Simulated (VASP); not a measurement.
**Te2Au (Calaverite): the relaxed cell at several levels**

Which functional gives the lattice of Te2Au (Calaverite) as experiment finds it, and is a dearer one worth its cost? The levels: PBEsol, LDA, PBE, r2SCAN and PBEsol + D3(BJ). LASPH is on for some levels and off for others; the table marks which. The start is a cell from a database of measured crystal structures.

Method: PBEsol; plane waves and PAW (Te, Au), in the first sound run; inputs show where later runs differ, in VASP 6.6.1.

### Step 1. The starting structure

Before any relaxation, the start is as follows. The structure is monoclinic, space group C2/m (No. 12). The conventional cell has a = 7.189 Å, b = 4.407 Å, c = 5.069 Å, α = 90.00°, β = 90.04°, γ = 90.00°. Nearest to Te lie 3 Au at 2.67 to 2.97 Å. Nearest to Au lie 6 Te at 2.67 to 2.97 Å. Farther neighbours and most contacts between anions are not listed.

### Step 2. Relaxation with PBEsol

Properties are meant for the cell that this level of theory prefers, so cell and atoms are relaxed first (ISIF = 3) until forces and stress are small; EDIFFG sets the threshold. PBEsol restores the gradient expansion of exchange and is tuned for the cells of solids.

The input, INCAR:

```
SYSTEM = Te2Au
PREC = Accurate
ENCUT = 520
EDIFF = 1E-06
NELM = 100
ISMEAR = -1
SIGMA = 0.05
LREAL = .FALSE.
ALGO = Normal
GGA = PS
NBANDS = 17
LORBIT = 11
LWAVE = .FALSE.
LCHARG = .FALSE.
KPAR = 2
IBRION = 2
NSW = 60
ISIF = 3
EDIFFG = -0.01
```

The input, POSCAR:

```
Te2Au
1.0
    3.5945000000     -2.2035000000      0.0000000000
    3.5945000000      2.2035000000      0.0000000000
   -0.0035388293      0.0000000000      5.0689987647
Te Au
2 1
Direct
    0.3116000000      0.3116000000      0.2878000000
    0.6884000000      0.6884000000      0.7122000000
    0.0000000000      0.0000000000      0.0000000000
```

The input, KPOINTS:

```
Automatic mesh
0
Gamma
7 7 5
0 0 0
```

The projector-augmented-wave data sets are Te and Au (PBE family, release 64).

Command:

```
$ mpirun -np 2 vasp_std
```

The log of the run:

```text
[banner, memory and clock lines left out]
running    2 mpi-ranks, on    1 nodes
 distrk:  each k-point on    1 cores,    2 groups
 distr:  one band on    1 cores,    1 groups

 POSCAR found type information on POSCAR TeAu
 POSCAR found :  2 types and       3 ions
|                                                                             |
|               ----> ADVICE to this user running VASP <----                  |
|                                                                             |
|     You enforced a specific xc type in the INCAR file but a different       |
|     [... a line on the potential file left out ...]
|     I HOPE YOU KNOW WHAT YOU ARE DOING!                                     |
|                                                                             |

 LDA part: xc-table for (Slater+PW92), standard interpolation
 POSCAR, INCAR and KPOINTS ok, starting setup
 FFT: planning ... GRIDC
 FFT: planning ... GRID_SOFT
 FFT: planning ... GRID
 WAVECAR not read
 entering main loop
       N       E                     dE             d eps       ncg     rms          rms(c)
DAV:   1     0.108139675477E+03    0.10814E+03   -0.95459E+03  2464   0.112E+03
DAV:   2    -0.745762539923E+01   -0.11560E+03   -0.11276E+03  3149   0.204E+02
DAV:   3    -0.117743003088E+02   -0.43167E+01   -0.42870E+01  2775   0.406E+01
DAV:   4    -0.118320195156E+02   -0.57719E-01   -0.57699E-01  3422   0.504E+00
DAV:   5    -0.118329302499E+02   -0.91073E-03   -0.91072E-03  2998   0.508E-01    0.131E+01
DAV:   6    -0.112744212887E+02    0.55851E+00   -0.41609E+00  2520   0.196E+01    0.976E+00
DAV:   7    -0.112077463655E+02    0.66675E-01   -0.36431E-01  2529   0.630E+00    0.438E+00
DAV:   8    -0.111999565549E+02    0.77898E-02   -0.48962E-02  2641   0.134E+00    0.110E+00
DAV:   9    -0.111973884256E+02    0.25681E-02   -0.98564E-03  2668   0.100E+00    0.441E-01
DAV:  10    -0.111973331095E+02    0.55316E-04   -0.84416E-04  2841   0.186E-01    0.124E-01
DAV:  11    -0.111972925304E+02    0.40579E-04   -0.12054E-04  2911   0.988E-02    0.394E-02
DAV:  12    -0.111972899578E+02    0.25727E-05   -0.35335E-05  2793   0.484E-02    0.279E-02
DAV:  13    -0.111972898011E+02    0.15669E-06   -0.13735E-06  1708   0.883E-03
   1 F= -.11197290E+02 E0= -.11191144E+02  d E =-.111973E+02
 curvature:   0.00 expect dE= 0.000E+00 dE for cont linesearch  0.000E+00
 trial: gam= 0.00000 g(F)=  0.204E-02 g(S)=  0.107E+00 ort = 0.000E+00 (trialstep = 0.100E+01)
 search vector abs. value=  0.109E+00
 bond charge predicted
       N       E                     dE             d eps       ncg     rms          rms(c)
DAV:   1    -0.119896794414E+02   -0.79239E+00   -0.15133E+01  2515   0.318E+01    0.567E+00
DAV:   2    -0.113437150240E+02    0.64596E+00   -0.32089E+00  2579   0.178E+01    0.256E+00
DAV:   3    -0.112713930248E+02    0.72322E-01   -0.16921E-01  2645   0.393E+00    0.123E+00
DAV:   4    -0.112501115627E+02    0.21281E-01   -0.62526E-02  2690   0.136E+00    0.448E-01
DAV:   5    -0.112478877454E+02    0.22238E-02   -0.93695E-03  2999   0.682E-01    0.686E-01
DAV:   6    -0.112481985803E+02   -0.31083E-03   -0.11097E-03  2853   0.255E-01    0.392E-01
DAV:   7    -0.112480074833E+02    0.19110E-03   -0.40662E-04  2511   0.205E-01    0.134E-01
DAV:   8    -0.112480069928E+02    0.49049E-06   -0.10412E-04  2857   0.680E-02    0.274E-02
DAV:   9    -0.112480073966E+02   -0.40375E-06   -0.34799E-06  2680   0.131E-02
   2 F= -.11248007E+02 E0= -.11241828E+02  d E =-.507176E-01
[... from here on, the cycles between the ionic steps are left out ...]
   3 F= -.11248891E+02 E0= -.11242670E+02  d E =-.516008E-01
   4 F= -.11266750E+02 E0= -.11261225E+02  d E =-.178589E-01
   5 F= -.11267162E+02 E0= -.11261762E+02  d E =-.182718E-01
   6 F= -.11281705E+02 E0= -.11277174E+02  d E =-.145428E-01
   7 F= -.11289734E+02 E0= -.11285703E+02  d E =-.225713E-01
   8 F= -.11292415E+02 E0= -.11288932E+02  d E =-.268161E-02
   9 F= -.11292518E+02 E0= -.11288988E+02  d E =-.278374E-02
  10 F= -.11293874E+02 E0= -.11290201E+02  d E =-.135683E-02
  11 F= -.11293893E+02 E0= -.11290196E+02  d E =-.137499E-02
  12 F= -.11295012E+02 E0= -.11291075E+02  d E =-.111934E-02
  13 F= -.11295269E+02 E0= -.11290955E+02  d E =-.137614E-02
  14 F= -.11295304E+02 E0= -.11291090E+02  d E =-.141116E-02
  15 F= -.11295780E+02 E0= -.11291398E+02  d E =-.475957E-03
  16 F= -.11296359E+02 E0= -.11291412E+02  d E =-.105569E-02
  17 F= -.11296363E+02 E0= -.11291371E+02  d E =-.105902E-02
 curvature:  -3.34 expect dE=-0.123E-03 dE for cont linesearch -0.194E-06
 trial: gam= 0.05705 g(F)=  0.192E-04 g(S)=  0.176E-04 ort = 0.729E-05 (trialstep = 0.159E+01)
 search vector abs. value=  0.407E-04
 bond charge predicted
       N       E                     dE             d eps       ncg     rms          rms(c)
DAV:   1    -0.112965028790E+02   -0.13971E-03   -0.54005E-03  2589   0.484E-01    0.543E-02
DAV:   2    -0.112964195350E+02    0.83344E-04   -0.22844E-04  2823   0.136E-01    0.307E-02
DAV:   3    -0.112963995285E+02    0.20006E-04   -0.30282E-05  2916   0.415E-02    0.143E-02
DAV:   4    -0.112963939973E+02    0.55313E-05   -0.11630E-05  2854   0.218E-02    0.511E-03
DAV:   5    -0.112963938744E+02    0.12282E-06   -0.69166E-07  1304   0.581E-03
  18 F= -.11296394E+02 E0= -.11291426E+02  d E =-.311702E-04
 trial-energy change:   -0.000031  1 .order   -0.000032   -0.000059   -0.000005
 step:   1.7343(harm=  1.7343)  dis= 0.00090  next Energy=   -11.296395 (dE=-0.324E-04)
 reached required accuracy - stopping structural energy minimisation
```

It took 3.8 min on 2 MPI ranks of Intel Xeon 6975P-C (Granite Rapids), shared host; peak memory 0.56 GiB; 7.5 min of CPU time.

Lines that name or quote the potential files are left out of all logs, and their timing lines are given in words.

Parts of OUTCAR (step 2):

```text
ion  position               nearest neighbor table
   1  0.312  0.312  0.288-   3 2.67   3 2.97   3 2.97   2 3.20   2 3.20   2 3.46
   2  0.688  0.688  0.712-   3 2.67   3 2.97   3 2.97   1 3.20   1 3.20   1 3.46
   3  0.000  0.000  0.000-   1 2.67   2 2.67   2 2.97   2 2.97   1 2.97   1 2.97

  LATTYP: Found a base centered monoclinic cell.
 ALAT       =     7.1890000000
 B/A-ratio  =     0.6130198915
 C/A-ratio  =     0.7051050216
 COS(beta)  =    -0.0006981316

 Subroutine GETGRP returns: Found  4 space group operations
 (whereof  4 operations were pure point group operations)

The static configuration has the point symmetry C_2h.

 Found     72 irreducible k-points:

   k-points           NKPTS =     72   k-points in BZ     NKDIM =     72   number of bands    NBANDS=     17

   dimension x,y,z NGX =    32 NGY =   32 NGZ =   40
   dimension x,y,z NGXF=    64 NGYF=   64 NGZF=   80

   ENCUT  =  520.0 eV  38.22 Ry    6.18 a.u.   7.84  7.84  9.42*2*pi/ulx,y,z

   NELECT =      23.0000    total number of electrons

 k-points in reciprocal lattice and weights: Automatic mesh
   0.00000000  0.00000000  0.00000000       0.004
   0.14285714 -0.00000000  0.00000000       0.016
   0.28571429  0.00000000  0.00000000       0.016
   0.42857143 -0.00000000  0.00000000       0.016
   0.14285714  0.14285714  0.00000000       0.008
   0.28571429  0.14285714  0.00000000       0.016
   0.42857143  0.14285714  0.00000000       0.016
  -0.42857143  0.14285714 -0.00000000       0.016
  -0.28571429  0.14285714  0.00000000       0.016
[...]
-0.14285714 -0.28571429  0.40000000       0.016
  -0.14285714 -0.14285714  0.40000000       0.008

 average (electrostatic) potential at core
       1 -86.8971       2 -86.8971       3 -66.1367

 E-fermi :   7.8938

 k-point     1 :       0.0000    0.0000    0.0000
  band No.  band energies     occupation
    ...
      8       4.1755      2.00000
      9       7.2689      1.99999
     10       7.4101      1.99987
     11       7.7209      1.93888
     12       7.7453      1.90238
     13       8.9659      0.00000
     14      10.8875      0.00000
     15      11.0730      0.00000
     16      13.5266      0.00000
     17      14.0012      0.00000

 k-point     2 :       0.1429   -0.0000    0.0000
  band No.  band energies     occupation
    ...
      7       3.2358      2.00000
      8       4.0617      2.00000
      9       5.6841      2.00000
     10       6.3532      2.00000
     11       7.1565      2.00000
     12       8.6827      0.00000
     13       9.7006      0.00000
     14      11.4547      0.00000
     15      11.8452      0.00000
     16      13.2239      0.00000
    ...

 k-point     3 :       0.2857    0.0000    0.0000
  band No.  band energies     occupation
    ...
      7       3.2466      2.00000
      8       3.7070      2.00000
      9       4.7488      2.00000
     10       5.3116      2.00000
     11       5.9525      2.00000
     12       8.7337      0.00000
     13       9.4842      0.00000
     14      11.6405      0.00000
     15      12.4776      0.00000
     16      13.8708      0.00000
    ...

  Total       -0.0059113     -0.0278780     -0.0104125      0.0000000      0.0000000      0.0041093
  in kB       -0.1244841     -0.5870780     -0.2192752      0.0000000      0.0000000      0.0865365
  external PRESSURE =      -0.3102791 kB  Pullay stress =       0.0000000 kB

  energy-cutoff  :      520.00
  volume of cell :       76.08
      direct lattice vectors                 reciprocal lattice vectors
     3.596277421 -2.071842042 -0.011936760     0.139034546 -0.241331139  0.000569651
     3.596277421  2.071842042 -0.011936760     0.139034546  0.241331139  0.000569651
    -0.020918437  0.000000000  5.105558161     0.000650124  0.000000000  0.195867634

 POSITION                                       TOTAL-FORCE (eV/Angst)
 -----------------------------------------------------------------------------------
      2.33920      0.00000      1.47074         0.003856      0.000000      0.004969
      4.83244      0.00000      3.61094        -0.003856      0.000000     -0.004969
     -0.02092      0.00000      5.10556         0.000000      0.000000      0.000000
 -----------------------------------------------------------------------------------
    total drift:                                0.000000      0.000000     -0.000000

  FREE ENERGIE OF THE ION-ELECTRON SYSTEM (eV)
  ---------------------------------------------------
  free  energy   TOTEN  =       -11.2963938744 eV

  energy  without entropy=      -11.2864582244  energy(sigma->0) =      -11.29142605

 reached required accuracy - stopping structural energy minimisation

 total charge
# of ion       s       p       d       tot
------------------------------------------
    1        1.418   1.809   0.062   3.289
    2        1.418   1.809   0.062   3.289
    3        0.614   0.407   8.673   9.694
--------------------------------------------------
tot          3.450   4.026   8.796  16.272

[... 3 further parts left out ...]
```

CONTCAR:

```
Te2Au
   1.00000000000000
     3.5962774206229806   -2.0718420423716486   -0.0119367603592316
     3.5962774206229806    2.0718420423716486   -0.0119367603592316
    -0.0209184370196898    0.0000000000000000    5.1055581608341711
  Te              Au
     2     1
Direct
     0.3260670687973565    0.3260670687973565    0.2895918467684988
     0.6739329312026433    0.6739329312026433    0.7104081532315012
     0.0000000000000000    0.0000000000000000    1.0000000000000000
```

This run has no spin polarisation. Its electron count is odd, so without a moment it is a metal by construction. The k-mesh is coarse for a metal. The PAW data sets were made with PBE, which is usual practice but a small mismatch for other functionals. The run keeps the 4 symmetry operations of its start, so it cannot find a distortion of lower symmetry.

Relaxation path:

```csv
step,energy less that of the first step (eV),largest force (eV/Å),pressure (GPa),volume (Å³)
1,0.0000,0.1453,-2.34,80.30
2,-0.0507,0.3312,1.44,75.82
3,-0.0516,0.3100,0.96,76.30
4,-0.0695,0.2090,-0.03,76.67
5,-0.0699,0.2004,-0.16,76.73
6,-0.0844,0.1424,-0.21,76.63
7,-0.0924,0.0693,-0.19,76.47
8,-0.0951,0.1030,0.28,76.02
9,-0.0952,0.0977,0.23,76.09
10,-0.0966,0.0642,-0.21,76.41
11,-0.0966,0.0628,-0.30,76.46
12,-0.0977,0.0578,-0.13,76.21
13,-0.0980,0.0604,0.09,75.93
14,-0.0980,0.0587,0.06,75.99
15,-0.0985,0.0415,0.04,76.01
16,-0.0991,0.0120,0.01,76.06
17,-0.0991,0.0141,0.01,76.06
18,-0.0991,0.0063,-0.03,76.08
```

```csv
cell as run,before,after,change
a (Å),4.216,4.150,-1.6 %
b (Å),4.216,4.150,-1.6 %
c (Å),5.069,5.106,+0.7 %
α (°),90.03,90.37,+0.4 %
β (°),90.03,90.37,+0.4 %
γ (°),63.02,59.89,-5.0 %
volume (Å³/atom),26.77,25.36,-5.3 %
```

The atoms that moved most (Å, as changes of fractional coordinates times the final cell):

```csv
atom,dx,dy,dz,length
Te2,-0.104,0.000,-0.009,0.104
Te1,0.104,0.000,0.009,0.104
```

The relaxed structure:

```xyz
3
Lattice="3.5963 -2.0718 -0.0119 3.5963 2.0718 -0.0119 -0.0209 0.0000 5.1056" Properties=species:S:1:pos:R:3 pbc="T T T"
Te    2.3392    0.0000    1.4707
Te    4.8324    0.0000    3.6109
Au    0.0000    0.0000    0.0000
```

This step gave:

| Property | Result |
| --- | --- |
| electrons | 23 |
| bands | 17 |
| irreducible k-points | 72 |
| symmetry operations | 4 |
| free energy (TOTEN) | -11.30 eV |
| energy at zero smearing | -11.29 eV |
| Fermi energy | 7.894 eV |
| pressure | -0.03103 GPa |
| metallic | yes |
| SCF cycles over all ionic steps | 111 |

It ends with a largest force of 0.006 eV/Å and a pressure of -0.03 GPa. The volume lies -5.3 % from that of the database's start, which holds the thermal and zero-point expansion of its experiment. The conventional cell has a = 7.193, b = 4.144 and c = 5.106 Å.

(Continued in part 2 of 3.)

[Lines on the potential files, build, host, timing and source positions are cut from VASP's logs without a mark.]

[Logs are printed without paths, hosts, clocks, repeated set-up lines and the standing remarks that a program may print on its own settings, such as how far it seeks lower states.]

[Hosts, paths, dates, database ids (printed as entryN), source tags and the programs' standing remarks are cut or masked in the printed files.]

[A measured line is paired with the nearest computed mode of its activity, which favours agreement.]

[In band tables of VASP the shares of atoms and orbitals are scaled to a sum of 1 inside the atoms' spheres.]
